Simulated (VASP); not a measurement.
# K2Te: lattice, stiffness and zone-centre modes, part 2 of 2

What lattice, stiffness and vibrations does K2Te have at one level of theory? The starting structure is a measured crystal structure from the Crystallography Open Database. All runs use LDA.

VASP 6.6.1.

So far. Step 3 (Elastic constants): The elastic tensor has C11 = 26.9, C12 = 11.9, C44 = 7.3 GPa; its Hill averages are a bulk modulus of 16.9 and a shear modulus of 7.4 GPa. Step 4 (Modes of the relaxed cell): The zone-centre modes at 41.625 Å³ an atom are T2g 117.7, T1u 115.0 cm⁻¹.

## (5) Modes at 0.97 of that volume

Level of this step: LDA; plane waves and PAW (Te, K_sv) (VASP).

Shape and positions were first relaxed at this volume, in a run that isn't shown.

INCAR

```
SYSTEM = K2Te
PREC = Accurate
ENCUT = 500
EDIFF = 1E-08
NELM = 100
ISMEAR = 0
SIGMA = 0.03
LREAL = .FALSE.
ALGO = Normal
GGA = CA
NBANDS = 18
LORBIT = 11
LWAVE = .FALSE.
LCHARG = .FALSE.
KPAR = 4
IBRION = 8
LEPSILON = .TRUE.
LPEAD = .TRUE.
ISIF = 2
```

POSCAR

```
K2Te
1.0
    0.0000000000      3.9271183663      3.9271183663
    3.9271183663      0.0000000000      3.9271183663
    3.9271183663      3.9271183663      0.0000000000
Te K
1 2
Direct
    0.0000000000      0.0000000000      0.0000000000
    0.7500000000      0.7500000000      0.7500000000
    0.2500000000      0.2500000000      0.2500000000
```

KPOINTS

```
Automatic mesh
0
Gamma
10 10 10
0 0 0
```

The projector-augmented-wave data sets are Te and K_sv (LDA family, release 64).

Launch:

```sh
> mpirun -np 4 vasp_std
```

Log:

```text
[... set-up lines as in an earlier step ...]
 entering main loop
       N       E                     dE             d eps       ncg     rms          rms(c)
DAV:   1     0.151795729886E+03    0.15180E+03   -0.10225E+04  1692   0.108E+03
DAV:   2     0.324493661733E+01   -0.14855E+03   -0.14498E+03  1776   0.320E+02
DAV:   3    -0.948444185044E+01   -0.12729E+02   -0.12685E+02  3094   0.712E+01
DAV:   4    -0.988245128115E+01   -0.39801E+00   -0.39769E+00  2410   0.118E+01
[...]
DAV:  13    -0.924948943797E+01   -0.53843E-05   -0.47261E-06  1932   0.873E-03    0.151E-03
DAV:  14    -0.924948942832E+01    0.96561E-08   -0.44949E-07  2476   0.346E-03    0.963E-04
DAV:  15    -0.924948943682E+01   -0.85045E-08   -0.31214E-08  1806   0.847E-04
   1 F= -.92494894E+01 E0= -.92494894E+01  d E =-.521312E-20
 Linear response reoptimize wavefunctions to high precision
DAV:   1    -0.924948943677E+01    0.55024E-10   -0.74535E-09  2064   0.443E-04
DAV:   2    -0.924948943684E+01   -0.68894E-10   -0.41559E-10  1264   0.157E-04
 Linear response to external field (no local field effect), progress :
[...]
RMM:  15    -0.554704001380E-01   -0.71137E-08   -0.64066E-08  8793   0.862E-05    0.239E-06
 first order change of Fermi-energy  -0.34098E-01
 force on displaced ion       1 direction 1 :  -2.639   0.000   0.000
 Born effective charge ion    1 direction 1 :  -1.836   0.000   0.000
 Linear response progress:
  Degree of freedom:   2/  2
       N       E                     dE             d eps       ncg     rms          rms(c)
RMM:   1    -0.320148745490E+00   -0.32015E+00    0.26236E-01  8893   0.454E+00
RMM:   2    -0.313075842323E+00    0.70729E-02   -0.46124E-02 11579   0.123E+00    0.737E-02
RMM:   3    -0.314669523078E+00   -0.15937E-02   -0.43433E-03 13399   0.329E-01    0.445E-02
RMM:   4    -0.314774663480E+00   -0.10514E-03   -0.28190E-04 14826   0.718E-02    0.222E-02
[...]
RMM:  14    -0.314797762953E+00    0.13178E-06   -0.23280E-08 15799   0.317E-04    0.168E-05
RMM:  15    -0.314797882362E+00   -0.11941E-06    0.10226E-07 14936   0.284E-04    0.160E-05
RMM:  16    -0.314797873243E+00    0.91186E-08   -0.39373E-08 15955   0.260E-04    0.171E-05
 first order change of Fermi-energy   0.35087E-05
 force on displaced ion       2 direction 1 :  -1.743  -0.000  -0.000
 Born effective charge ion    2 direction 1 :   0.918   0.000   0.000
 Born effective charges drift removed
 Linear response finished
```

Run time: 23 min. Hardware: 4 MPI ranks of Intel Xeon Platinum 8259CL at 2.50GHz (Skylake/Cascade Lake), shared host; peak memory 4.4 GiB; 61 min of CPU time.

From OUTCAR (step 5):

```text
  Total        0.4204324      0.4204324      0.4204324      0.0000000      0.0000000     -0.0000000
  in kB        5.5610239      5.5610239      5.5610239      0.0000000      0.0000000     -0.0000000
  external PRESSURE =       5.5610239 kB  Pullay stress =       0.0000000 kB

 POSITION                                       TOTAL-FORCE (eV/Angst)
 -----------------------------------------------------------------------------------
      0.00000      0.00000      0.00000        -0.000000     -0.000000     -0.000000
      5.89068      5.89068      5.89068         0.000000      0.000000      0.000000
      1.96356      1.96356      1.96356        -0.000000     -0.000000     -0.000000
 -----------------------------------------------------------------------------------
    total drift:                               -0.000000     -0.000000     -0.000000

 MACROSCOPIC STATIC DIELECTRIC TENSOR (including local field effects in DFT)
 ------------------------------------------------------
           3.628044    -0.000000     0.000000
           0.000000     3.628044    -0.000000
           0.000000     0.000000     3.628044
 ------------------------------------------------------

 MACROSCOPIC STATIC DIELECTRIC TENSOR IONIC CONTRIBUTION
 ------------------------------------------------------
           1.906980     0.000000     0.000000
           0.000000     1.906980     0.000000
           0.000000     0.000000     1.906980
 ------------------------------------------------------

[... 1 part as in an earlier step ...]

[... 1 further part left out ...]
```

The zone-centre modes at 40.377 Å³ an atom are T2g 122.7, T1u 121.7 cm⁻¹.

## (6) Modes at 1.03 of that volume

Shape and positions were first relaxed at this volume, in a run that isn't shown.

INCAR is that of step 5.

POSCAR

```
K2Te
1.0
    0.0000000000      4.0064754715      4.0064754715
    4.0064754715      0.0000000000      4.0064754715
    4.0064754715      4.0064754715      0.0000000000
Te K
1 2
Direct
    0.0000000000      0.0000000000      0.0000000000
    0.7500000000      0.7500000000      0.7500000000
    0.2500000000      0.2500000000      0.2500000000
```

KPOINTS is that of step 5.

Launch:

```sh
> mpirun -np 4 vasp_std
```

Log:

```text
[... set-up lines as in an earlier step ...]
 entering main loop
       N       E                     dE             d eps       ncg     rms          rms(c)
DAV:   1     0.152473612358E+03    0.15247E+03   -0.10087E+04  1692   0.106E+03
DAV:   2     0.301975370774E+01   -0.14945E+03   -0.14603E+03  1820   0.317E+02
DAV:   3    -0.947872775941E+01   -0.12498E+02   -0.12460E+02  3048   0.702E+01
DAV:   4    -0.989483818774E+01   -0.41611E+00   -0.41585E+00  2418   0.115E+01
[...]
DAV:  14    -0.925117147520E+01   -0.55718E-07   -0.18923E-07  2154   0.158E-03    0.192E-03
DAV:  15    -0.925117147328E+01    0.19227E-08   -0.13918E-07  1960   0.153E-03    0.339E-04
DAV:  16    -0.925117147312E+01    0.15530E-09   -0.83337E-09  1452   0.555E-04
   1 F= -.92511715E+01 E0= -.92511715E+01  d E =-.113248E-21
 Linear response reoptimize wavefunctions to high precision
DAV:   1    -0.925117147324E+01   -0.11505E-09   -0.85367E-10  1606   0.193E-04
DAV:   2    -0.925117147321E+01    0.26375E-10   -0.14839E-10  1176   0.740E-05
 Linear response to external field (no local field effect), progress :
[...]
RMM:  13    -0.554665132237E-01    0.80140E-08    0.74165E-08  9676   0.112E-04    0.113E-05
 first order change of Fermi-energy   0.14605E-01
 force on displaced ion       1 direction 1 :  -2.094   0.000   0.000
 Born effective charge ion    1 direction 1 :  -1.881   0.000   0.000
 Linear response progress:
  Degree of freedom:   2/  2
       N       E                     dE             d eps       ncg     rms          rms(c)
RMM:   1    -0.319830540460E+00   -0.31983E+00    0.25311E-01  8824   0.446E+00
RMM:   2    -0.313466264706E+00    0.63643E-02   -0.44554E-02 11457   0.120E+00    0.657E-02
RMM:   3    -0.315064624468E+00   -0.15984E-02   -0.42956E-03 13347   0.324E-01    0.417E-02
RMM:   4    -0.315159515664E+00   -0.94891E-04   -0.26539E-04 14803   0.694E-02    0.226E-02
[...]
RMM:  20    -0.315187855089E+00    0.14030E-07   -0.21567E-08 14600   0.143E-04    0.107E-05
RMM:  21    -0.315187828790E+00    0.26298E-07   -0.10091E-08 14305   0.142E-04    0.394E-06
RMM:  22    -0.315187825796E+00    0.29939E-08   -0.20868E-08 14036   0.139E-04    0.323E-06
 first order change of Fermi-energy  -0.16477E-01
 force on displaced ion       2 direction 1 :  -1.443   0.000   0.000
 Born effective charge ion    2 direction 1 :   0.941   0.000   0.000
 Born effective charges drift removed
 Linear response finished
```

Elapsed: 24 min, on 4 MPI ranks; peak memory 4.5 GiB.

From OUTCAR (step 6):

```text
  Total       -0.3711094     -0.3711094     -0.3711094      0.0000000     -0.0000000      0.0000000
  in kB       -4.6226935     -4.6226935     -4.6226935      0.0000000     -0.0000000      0.0000000
  external PRESSURE =      -4.6226935 kB  Pullay stress =       0.0000000 kB

 POSITION                                       TOTAL-FORCE (eV/Angst)
 -----------------------------------------------------------------------------------
      0.00000      0.00000      0.00000         0.000000      0.000000      0.000000
      6.00971      6.00971      6.00971        -0.000000     -0.000000     -0.000000
      2.00324      2.00324      2.00324         0.000000      0.000000      0.000000
 -----------------------------------------------------------------------------------
    total drift:                               -0.000000     -0.000000     -0.000000

 MACROSCOPIC STATIC DIELECTRIC TENSOR (including local field effects in DFT)
 ------------------------------------------------------
           3.604001    -0.000000     0.000000
          -0.000000     3.604001     0.000000
           0.000000     0.000000     3.604001
 ------------------------------------------------------

 MACROSCOPIC STATIC DIELECTRIC TENSOR IONIC CONTRIBUTION
 ------------------------------------------------------
           2.375623     0.000000    -0.000000
           0.000000     2.375623    -0.000000
          -0.000000    -0.000000     2.375623
 ------------------------------------------------------

[... 1 part as in an earlier step ...]

[... 1 further part left out ...]
```

The zone-centre modes at 42.874 Å³ an atom are T2g 113.0, T1u 108.5 cm⁻¹.

## (7) Comparison

```
                         run  volume (Å³/atom)    T2g    T1u  core minutes
                  relaxation            41.625      -      -         0.773
           elastic constants            41.625      -      -          50.7
   modes of the relaxed cell            41.625  117.7  115.0          98.2
modes at 0.97 of that volume            40.377  122.7  121.7          90.9
modes at 1.03 of that volume            42.874  113.0  108.5          96.9
```

Modes are in cm⁻¹, degenerate ones as one, matched by symmetry and order. A number in brackets counts the listed modes of one symmetry from the lowest. The symmetry labels come from an automatic analysis and can be wrong where levels nearly coincide. Core minutes are wall time times ranks of the run shown, on a shared host.

## (8) Summary of results

| Quantity | Value |
| --- | --- |
| relaxed volume | 41.63 Å³/atom |
| bulk modulus from two volumes | 16.9 GPa |
| Hill shear modulus | 7.42 GPa |
| mode T2g | 117.7 cm⁻¹ |
| mode T1u | 115.0 cm⁻¹ |
| Grüneisen parameter of T2g | 1.38 |
| Grüneisen parameter of T1u | 1.91 |

What this shows: At the LDA level K2Te relaxes to 41.63 Å³ an atom. The bulk modulus is 16.9 GPa from the pressures at two volumes and 16.9 GPa as the Hill average of the elastic tensor, so the two routes agree. The mode Grüneisen parameters, from the cells at 0.97 and 1.03 of the volume, run from 1.38 (T2g) to 1.91 (T1u). The dielectric constants and Born charges in the logs aren't compared here; at a small gap they can be far off, and in a run without a gap they mean nothing. The frequencies are harmonic, and the splitting of polar modes by their long-range field is left out. All values are for a static lattice. Further runs on this material are not shown.

[Lines on the potential files, build, host, timing and source positions are cut from VASP's logs without a mark.]

[Logs are printed without paths, hosts, clocks, repeated set-up lines and the standing remarks that a program may print on its own settings, such as how far it seeks lower states.]

[Hosts, paths, dates, database ids (printed as entryN), source tags and the programs' standing remarks are cut or masked in the printed files.]
